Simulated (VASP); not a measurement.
# CdPd (P4/mmm) in VASP: notebook

CdPd is run at these levels: PBEsol; tasks: single point.

All numbers are computed with VASP 6.6.1; they aren't measurements. Logs are shortened: lines on timing, memory, paths and dates and some standing lists are left out, and cuts for length are marked.

## 1. The cell of the first run

The structure is tetragonal, space group P4/mmm (No. 123). The conventional cell has a = 3.028 Å, b = 3.028 Å, c = 3.631 Å, α = 90.00°, β = 90.00°, γ = 90.00°. Cd (site symmetry 4/mmm) has 8 Pd at 2.81 Å and 6 Cd at 3.03 to 3.63 Å within 3.7 Å. Pd (site symmetry 4/mmm) has 8 Cd at 2.81 Å and 6 Pd at 3.03 to 3.63 Å within 3.7 Å.

## 2. Single point, PBEsol

Contents of INCAR:

```
SYSTEM = CdPd
ALGO = Normal
EDIFF = 1E-6
ENCUT = 500
GGA = PS
GGA_COMPAT = .False.
ISIF = 2
ISMEAR = 1
LASPH = .True.
LCHARG = .False.
LREAL = .False.
LWAVE = .False.
NBANDS = 18
NELM = 120
PREC = Accurate
SIGMA = 0.1
```

Contents of KPOINTS:

```
k-points
0
Gamma
  3 3 2
  0 0 0
```

Contents of POSCAR:

```
CdPd
1.0
    3.0276000000      0.0000000000      0.0000000000
    0.0000000000      3.0276000000      0.0000000000
    0.0000000000      0.0000000000      3.6310000000
Cd Pd
1 1
Direct
    0.0000000000      0.0000000000      0.0000000000
    0.5000000000      0.5000000000      0.5000000000
```

Potentials or basis: VASP PAW PBE potentials, release 64 (Cd, Pd).

The run is started by

```bash
> cat potpaw_PBE.64/Cd/POTCAR potpaw_PBE.64/Pd/POTCAR > POTCAR
> mpirun -np 1 vasp_std > vasp.out
```

OUTCAR:

```text
SYSTEM = CdPd
   EDIFF = 1E-6
   ENCUT = 500
   GGA = PS
   ISIF = 2
   ISMEAR = 1
   LASPH = .True.
   LREAL = .False.
   NELM = 120
   PREC = Accurate

 ion  position               nearest neighbor table
   1  0.000  0.000  0.000-   2 2.81   2 2.81   2 2.81   2 2.81   2 2.81   2 2.81   2 2.81   2 2.81

   2  0.500  0.500  0.500-   1 2.81   1 2.81   1 2.81   1 2.81   1 2.81   1 2.81   1 2.81   1 2.81

  LATTYP: Found a simple tetragonal cell.
 ALAT       =     3.0276000000
 C/A-ratio  =     1.1992997754

  Lattice vectors:

 A1 = (   3.0276000000,   0.0000000000,   0.0000000000)
 A2 = (   0.0000000000,   3.0276000000,   0.0000000000)
 A3 = (   0.0000000000,   0.0000000000,   3.6310000000)

Analysis of symmetry for initial positions (statically):
=====================================================================
 Subroutine PRICEL returns:
 Original cell was already a primitive cell.

 Routine SETGRP: Setting up the symmetry group for a
 simple tetragonal supercell.

 Subroutine GETGRP returns: Found 16 space group operations
 (whereof 16 operations were pure point group operations)
 out of a pool of 16 trial point group operations.

The static configuration has the point symmetry D_4h.

Analysis of symmetry for dynamics (positions and initial velocities):
=====================================================================
 Subroutine PRICEL returns:
 Original cell was already a primitive cell.

 Routine SETGRP: Setting up the symmetry group for a
 simple tetragonal supercell.

 Subroutine GETGRP returns: Found 16 space group operations
 (whereof 16 operations were pure point group operations)
 out of a pool of 16 trial point group operations.

The dynamic configuration has the point symmetry D_4h.

 Subroutine INISYM returns: Found 16 space group operations
 (whereof 16 operations are pure point group operations),
 and found     1 'primitive' translations

----------------------------------------------------------------------------------------

                                     Primitive cell

  volume of cell :      33.2831

  direct lattice vectors                    reciprocal lattice vectors
     3.027600000  0.000000000  0.000000000     0.330294623  0.000000000  0.000000000
     0.000000000  3.027600000  0.000000000     0.000000000  0.330294623  0.000000000
     0.000000000  0.000000000  3.631000000     0.000000000  0.000000000  0.275406224

  length of vectors
     3.027600000  3.027600000  3.631000000     0.330294623  0.330294623  0.275406224

  position of ions in fractional coordinates (direct lattice)
     0.000000000  0.000000000  0.000000000
     0.500000000  0.500000000  0.500000000

  ion indices of the primitive-cell ions
   primitive index   ion index
                 1           1
                 2           2

----------------------------------------------------------------------------------------

 KPOINTS: k-points

Automatic generation of k-mesh.
 Grid dimensions read from file:
 generate k-points for:    3    3    2

 Generating k-lattice:

  Cartesian coordinates                     Fractional coordinates (reciprocal lattice)
     0.110098208  0.000000000  0.000000000     0.333333333  0.000000000  0.000000000
     0.000000000  0.110098208  0.000000000     0.000000000  0.333333333  0.000000000
     0.000000000  0.000000000  0.137703112     0.000000000  0.000000000  0.500000000

  Length of vectors
     0.110098208  0.110098208  0.137703112

  Shift w.r.t. Gamma in fractional coordinates (k-lattice)
     0.000000000  0.000000000  0.000000000

 Subroutine IBZKPT returns following result:
 ===========================================

 Found      6 irreducible k-points:

 Following reciprocal coordinates:
            Coordinates               Weight
  0.000000  0.000000  0.000000      1.000000
  0.333333  0.000000  0.000000      4.000000
  0.333333  0.333333  0.000000      4.000000
  0.000000  0.000000  0.500000      1.000000
  0.333333  0.000000  0.500000      4.000000
  0.333333  0.333333  0.500000      4.000000
   k-points           NKPTS =      6   k-points in BZ     NKDIM =      6   number of bands    NBANDS=     18
   number of dos      NEDOS =    301   number of ions     NIONS =      2
   total plane-waves  NPLWV =  16128
   dimension x,y,z NGX =    24 NGY =   24 NGZ =   28
   dimension x,y,z NGXF=    48 NGYF=   48 NGZF=   56
   ions per type =               1   1
   NGX,Y,Z   is equivalent  to a cutoff of  13.18, 13.18, 12.82 a.u.
   NGXF,Y,Z  is equivalent  to a cutoff of  26.36, 26.36, 25.64 a.u.
 SYSTEM =  CdPd
   PREC   = accura    normal or accurate (medium, high low for compatibility)
   ISTART =      0    job   : 0-new  1-cont  2-samecut
   ICHARG =      2    charge: 1-file 2-atom 10-const
   ISPIN  =      1    spin polarized calculation?
   LNONCOLLINEAR =      F non collinear calculations
   LSORBIT =      F    spin-orbit coupling
   LASPH  =      T    aspherical Exc in radial PAW
   ENCUT  =  500.0 eV  36.75 Ry    6.06 a.u.   5.52  5.52  6.62*2*pi/ulx,y,z
   NELM   =    120;   NELMIN=  2; NELMDL= -5     # of ELM steps
   EDIFF  = 0.1E-05   stopping-criterion for ELM
   LREAL  =      F    real-space projection
   EDIFFG = 0.1E-04   stopping-criterion for IOM
   NSW    =      0    number of steps for IOM
   IBRION =     -1    ionic relax: 0-MD 1-quasi-New 2-CG
   NFREE  =      0    steps in history (QN), initial steepest desc. (CG)
   ISIF   =      2    stress and relaxation
   ISYM   =      2    0-nonsym 1-usesym 2-fastsym
   POTIM  = 0.5000    time-step for ionic-motion
   TEBEG  =    0.0;   TEEND  =   0.0 temperature during run
   PSTRESS=    0.0 pullay stress
   NELECT =      22.0000    total number of electrons
   NUPDOWN=      -1.0000    fix difference up-down
   EMIN   =  10.00;   EMAX   =-10.00  energy-range for DOS
   EFERMI =   0.00;   METHOD = LEGACY
   ISMEAR =     1;   SIGMA  =   0.10  broadening in eV -4-tet -1-fermi 0-gaus
   EFERMI_NEDOS =   21; number of points for ismear=-14 and -15
   IALGO  =     38    algorithm
   IMIX   =      4    mixing-type and parameters
     AMIX     =   0.40;   BMIX     =  1.00
     AMIX_MAG =   1.60;   BMIX_MAG =  1.00
  volume/ion in A,a.u.               =      16.64       112.30
  Fermi-wavevector in a.u.,A,eV,Ry     =   1.426072  2.694884 27.669896  2.033680
  Thomas-Fermi vector in A             =   2.546388
   LORBIT       =      0    0 simple, 1 ext, 2 COOP (PROOUT), +10 PAW based schemes
   GGA     = PS    functional components
   LHFCALC =     F    Hartree Fock is set to
   AEXX    =    0.0000 exact exchange contribution
   IVDW    =     0    specifies the selected vdW correction
   LEPSILON=     F    determine dielectric tensor
   LRPA    =     F    only Hartree local field effects (RPA)
 non-spin polarized calculation
 Methfessel and Paxton  Order N= 1 SIGMA  =   0.10
  energy-cutoff  :      500.00
  volume of cell :       33.28
 maximum number of plane-waves:       861
 NGX is ok and might be reduce to    24
   NGX = 11   NGY = 11   NGZ = 13

 number of electron      21.9999995 magnetization

 Free energy of the ion-electron system (eV)
  ---------------------------------------------------
  ext. energy  EPLUGINS =         0.00000000
  ---------------------------------------------------
  free energy    TOTEN  =        -8.15917601 eV

  energy without entropy =       -8.15462364  energy(sigma->0) =       -8.15765855

 E-fermi :   5.0985     XC(G=0): -12.6369

 val. band max:        5.0673476639   @ k =   0.3333   0.0000   0.5000
 cond. band min:       7.4685563859   @ k =   0.3333   0.3333   0.5000
 fundamental gap:      2.4012087221
 Fermi energy:         5.0984596734

 k-point     1 :       0.0000    0.0000    0.0000
  band No.  band energies     occupation
      1      -3.2180      2.00000
      2      -3.0414      2.00000
      3      -2.4340      2.00000
      4      -2.1520      2.00000
      5      -2.1520      2.00000
      6      -1.9261      2.00000
      7       2.7605      2.00000
      8       3.1393      2.00000
      9       4.5718      2.00000
     10       4.5718      2.00000
     11       4.8495      2.00242
     12       9.3152      0.00000
     13      14.3845      0.00000
     14      14.3845      0.00000
     15      15.5069      0.00000
     16      20.8915      0.00000
     17      21.1131      0.00000
     18      22.6419      0.00000

 k-point     2 :       0.3333    0.0000    0.0000
  band No.  band energies     occupation
      1      -2.9228      2.00000
      2      -2.4552      2.00000
      3      -2.4218      2.00000
      4      -2.1982      2.00000
      5      -2.0256      2.00000
      6      -0.4035      2.00000
      7       2.8424      2.00000
      8       3.1783      2.00000
      9       3.4682      2.00000
     10       4.0563      2.00000
     11       4.4154      2.00000
     12       7.9672      0.00000
     13      13.2262      0.00000
     14      15.8943      0.00000
     15      17.7901      0.00000
     16      19.6376      0.00000
     17      20.1553      0.00000
     18      21.3890      0.00000

 k-point     3 :       0.3333    0.3333    0.0000
  band No.  band energies     occupation
      1      -2.8987      2.00000
      2      -2.6181      2.00000
      3      -2.5082      2.00000
      4      -2.4589      2.00000
      5      -2.0133      2.00000
      6       1.3565      2.00000
      7       3.2959      2.00000
      8       3.7000      2.00000
      9       4.1004      2.00000
     10       4.2134      2.00000
     11       4.2739      2.00000
     12       8.5374      0.00000
     13      11.4857      0.00000
     14      15.2248      0.00000
     15      15.9789      0.00000
     16      16.8792      0.00000
     17      19.2619      0.00000
     18      19.8411      0.00000

 k-point     4 :       0.0000    0.0000    0.5000
  band No.  band energies     occupation
      1      -3.0808      2.00000
      2      -2.7239      2.00000
      3      -2.1191      2.00000
      4      -2.1191      2.00000
      5      -1.8797      2.00000
      6       0.8290      2.00000
      7       0.8336      2.00000
      8       2.5065      2.00000
      9       3.8921      2.00000
     10       3.8921      2.00000
     11       4.5822      2.00000
     12       4.7502      2.00001
     13      19.1355      0.00000
     14      19.1355      0.00000
     15      19.8652      0.00000
     16      19.9689      0.00000
     17      19.9689      0.00000
     18      20.5342      0.00000

 k-point     5 :       0.3333    0.0000    0.5000
  band No.  band energies     occupation
      1      -2.9335      2.00000
      2      -2.8577      2.00000
      3      -2.2990      2.00000
      4      -2.1965      2.00000
      5      -1.9966      2.00000
      6       1.1430      2.00000
      7       2.7509      2.00000
      8       3.7862      2.00000
      9       4.3883      2.00000
     10       4.4295      2.00000
     11       4.5298      2.00000
     12       5.0673      1.49939
     13      11.2198      0.00000
     14      12.2062      0.00000
     15      20.1686      0.00000
     16      20.2668      0.00000
     17      21.2298      0.00000
     18      22.2790      0.00000

 k-point     6 :       0.3333    0.3333    0.5000
  band No.  band energies     occupation
      1      -2.7280      2.00000
      2      -2.6967      2.00000
      3      -2.5648      2.00000
      4      -2.0278      2.00000
      5      -1.9070      2.00000
      6       1.5744      2.00000
      7       2.4575      2.00000
      8       2.7851      2.00000
      9       4.4356      2.00000
     10       4.5021      2.00000
     11       7.4686      0.00000
     12       7.5433      0.00000
     13      11.9299      0.00000
     14      12.8210      0.00000
     15      13.5789      0.00000
     16      14.2733      0.00000
     17      17.7774      0.00000
     18      19.5198      0.00000

------------------------ aborting loop because EDIFF is reached ----------------------------------------

  FORCE on cell =-STRESS in cart. coord.  units (eV):
  Direction    XX          YY          ZZ          XY          YZ          ZX
  --------------------------------------------------------------------------------------
  -------------------------------------------------------------------------------------
  Total       -0.7831636     -0.7831636      0.3852297      0.0000000     -0.0000000      0.0000000
  in kB      -37.6998678    -37.6998678     18.5441560      0.0000000     -0.0000000      0.0000000
  external PRESSURE =     -18.9518599 kB  Pullay stress =       0.0000000 kB

 VOLUME and BASIS-vectors are now :
 -----------------------------------------------------------------------------
  energy-cutoff  :      500.00
  volume of cell :       33.28
      direct lattice vectors                 reciprocal lattice vectors
     3.027600000  0.000000000  0.000000000     0.330294623  0.000000000  0.000000000
     0.000000000  3.027600000  0.000000000     0.000000000  0.330294623  0.000000000
     0.000000000  0.000000000  3.631000000     0.000000000  0.000000000  0.275406224

 POSITION                                       TOTAL-FORCE (eV/Angst)
 -----------------------------------------------------------------------------------
      0.00000      0.00000      0.00000         0.000000      0.000000      0.000000
      1.51380      1.51380      1.81550         0.000000      0.000000      0.000000
 -----------------------------------------------------------------------------------
    total drift:                                0.000000      0.000000     -0.000000

  FREE ENERGIE OF THE ION-ELECTRON SYSTEM (eV)
  ---------------------------------------------------
  free  energy   TOTEN  =        -8.1591760066 eV

  energy  without entropy=       -8.1546236428  energy(sigma->0) =       -8.15765855
```

Wall time 13 s (1 thread of Intel Xeon 8259CL, shared host); peak memory 0.14 GiB.

What came out:

- Free energy: -8.1592 eV
- Pressure: -1.9 GPa
- Band gap on the k mesh: zero (band 11 reaches 7.47 eV, above the bottom of band 12 at 4.75 eV)

Caveat: the k points lie up to 0.87 Å⁻¹ apart; the PAW data sets were made with another functional, which shifts forces and pressure a little.

## 3. Single point, PBEsol

Contents of INCAR:

```
SYSTEM = CdPd
PREC = Accurate
ENCUT = 500
EDIFF = 1E-6
ISMEAR = 1
SIGMA = 0.1
LREAL = .FALSE.
LASPH = .TRUE.
NELM = 120
ALGO = Normal
ISIF = 2
LWAVE = .FALSE.
LCHARG = .FALSE.
GGA = PS
NBANDS = 18
GGA_COMPAT = .FALSE.
```

Contents of KPOINTS:

```
Automatic mesh
0
G
  3 3 3
  0 0 0
```

POSCAR is that of step 2.

Potentials or basis: VASP PAW PBE potentials, release 64 (Cd, Pd).

The run is started by

```bash
> cat potpaw_PBE.64/Cd/POTCAR potpaw_PBE.64/Pd/POTCAR > POTCAR
> mpirun -np 1 vasp_std > vasp.out
```

Wall time 11 s (1 thread of Intel Xeon 8259CL, shared host); peak memory 0.14 GiB.

It converged, with:

```
Free energy            : -8.0459 eV
Pressure               : 0.1 GPa
Band gap on the k mesh : zero (band 11 reaches 5.96 eV, above the bottom of band 12 at 5.31 eV)
```

Stress tensor (GPa, compression positive):
```
 0.54  0.00  0.00
 0.00  0.54  0.00
 0.00  0.00 -0.80
```

Levels at points of the mesh, in eV from the Fermi level:
```tsv
k point	band 9	band 10	band 11	band 12	band 13	band 14
(0.00, 0.00, 0.00)	-1.37	-1.37	-1.03	3.33	8.40	8.40
```

Caveat: the k points lie up to 0.69 Å⁻¹ apart; the PAW data sets were made with another functional, which shifts forces and pressure a little.

## 4. Single point, PBEsol

INCAR is that of step 3.

Contents of KPOINTS:

```
Automatic mesh
0
G
  5 5 4
  0 0 0
```

POSCAR is that of step 3.

The run is started by

```bash
> cat potpaw_PBE.64/Cd/POTCAR potpaw_PBE.64/Pd/POTCAR > POTCAR
> mpirun -np 1 vasp_std > vasp.out
```

It took 19 s on 1 thread of Intel Xeon 8259CL, shared host; peak memory 0.15 GiB.

Results (log left out):

```yaml
Free_energy: -8.0120 eV
Pressure: -0.6 GPa
Band_gap_on_the_k_mesh: zero (band 11 reaches 8.85 eV, above the bottom of band 12 at 4.71 eV)
```

Stress tensor (GPa, compression positive):
```
-0.89  0.00  0.00
 0.00 -0.89  0.00
 0.00  0.00  0.04
```

Levels at points of the mesh, in eV from the Fermi level:
| k point | band 7 | band 8 | band 9 | band 10 | band 11 | band 12 | band 13 | band 14 | band 15 | band 16 |
| --- | --- | --- | --- | --- | --- | --- | --- | --- | --- | --- |
| (0.00, 0.00, 0.00) | -3.87 | -3.49 | -2.06 | -2.06 | -1.79 | 2.72 | 7.80 | 7.80 | 8.91 | 14.31 |
| (0.00, 0.00, 0.50) | -5.74 | -4.13 | -2.74 | -2.74 | -2.04 | -1.89 | 12.56 | 12.56 | 13.30 | 13.36 |

Caveat: the k points lie up to 0.43 Å⁻¹ apart; the PAW data sets were made with another functional, which shifts forces and pressure a little.

## 5. Single point, PBEsol

Contents of INCAR:

```
SYSTEM = CdPd
ALGO = Normal ; EDIFF = 1E-6
ENCUT = 500 ; GGA = PS
GGA_COMPAT = .False. ; ISIF = 2
ISMEAR = 1 ; LASPH = .True.
LCHARG = .True. ; LELF = .True.
LREAL = .False. ; LVHAR = .True.
LWAVE = .False. ; NBANDS = 18
NELM = 120 ; PREC = Accurate
SIGMA = 0.1
```

Contents of KPOINTS:

```
k-points
0
Gamma
  6 6 5
  0 0 0
```

POSCAR is that of step 4.

The run is started by

```bash
> cat potpaw_PBE.64/Cd/POTCAR potpaw_PBE.64/Pd/POTCAR > POTCAR
> mpirun -np 1 vasp_std > vasp.out
```

Run time: 27 s. Hardware: 1 thread of Intel Xeon 8259CL, shared host; peak memory 0.15 GiB.

Results (log left out):

```
Free energy            : -7.9702 eV
Pressure               : -0.5 GPa
Band gap on the k mesh : zero (band 11 reaches 10.18 eV, above the bottom of band 12 at 4.79 eV)
```

Stress tensor (GPa, compression positive):
```
-1.03  0.00  0.00
 0.00 -1.03  0.00
 0.00  0.00  0.46
```

Levels at points of the mesh, in eV from the Fermi level:
| k point | band 8 | band 9 | band 10 | band 11 | band 12 | band 13 | band 14 | band 15 |
| --- | --- | --- | --- | --- | --- | --- | --- | --- |
| (0.00, 0.00, 0.00) | -3.31 | -1.90 | -1.90 | -1.64 | 2.91 | 7.99 | 7.99 | 9.10 |
| (0.50, 0.00, 0.00) | -3.63 | -3.60 | -2.65 | -2.11 | 0.05 | 10.06 | 10.07 | 10.27 |
| (0.50, 0.50, 0.00) | -2.33 | -2.33 | -1.04 | -0.23 | -0.23 | 4.61 | 5.24 | 10.29 |

Caveat: the PAW data sets were made with another functional, which shifts forces and pressure a little.

## 6. Single point, PBEsol

Contents of INCAR:

```
SYSTEM = CdPd
PREC = Accurate
ENCUT = 500
EDIFF = 1E-6
ISMEAR = 1
SIGMA = 0.1
LREAL = .False.
LASPH = .True.
NELM = 120
ALGO = Normal
ISIF = 2
LWAVE = .False.
LCHARG = .False.
GGA = PS
NBANDS = 18
GGA_COMPAT = .False.
```

Contents of KPOINTS:

```
regular mesh
0
Gamma
  7 7 6
  0 0 0
```

POSCAR is that of step 5.

Potentials or basis: VASP PAW PBE potentials, release 64 (Cd, Pd).

The run is started by

```bash
> cat potpaw_PBE.64/Cd/POTCAR potpaw_PBE.64/Pd/POTCAR > POTCAR
> mpirun -np 1 vasp_std > vasp.out
```

Run time: 32 s. Hardware: 1 thread of Intel Xeon 8259CL, shared host; peak memory 0.16 GiB.

Results (log left out):

```
Free energy            : -7.9802 eV
Pressure               : -0.5 GPa
Band gap on the k mesh : zero (band 11 reaches 9.44 eV, above the bottom of band 12 at 4.64 eV)
```

Stress tensor (GPa, compression positive):
```
-1.16  0.00  0.00
 0.00 -1.16  0.00
 0.00  0.00  0.73
```

Levels at points of the mesh, in eV from the Fermi level:
```tsv
k point	band 8	band 9	band 10	band 11	band 12	band 13	band 14	band 15
(0.00, 0.00, 0.00)	-3.33	-1.91	-1.91	-1.65	2.90	7.98	7.98	9.08
(0.00, 0.00, 0.50)	-4.00	-2.59	-2.59	-1.89	-1.75	12.75	12.75	13.48
```

Caveat: the PAW data sets were made with another functional, which shifts forces and pressure a little.

(Continued in part 2 of 2.)
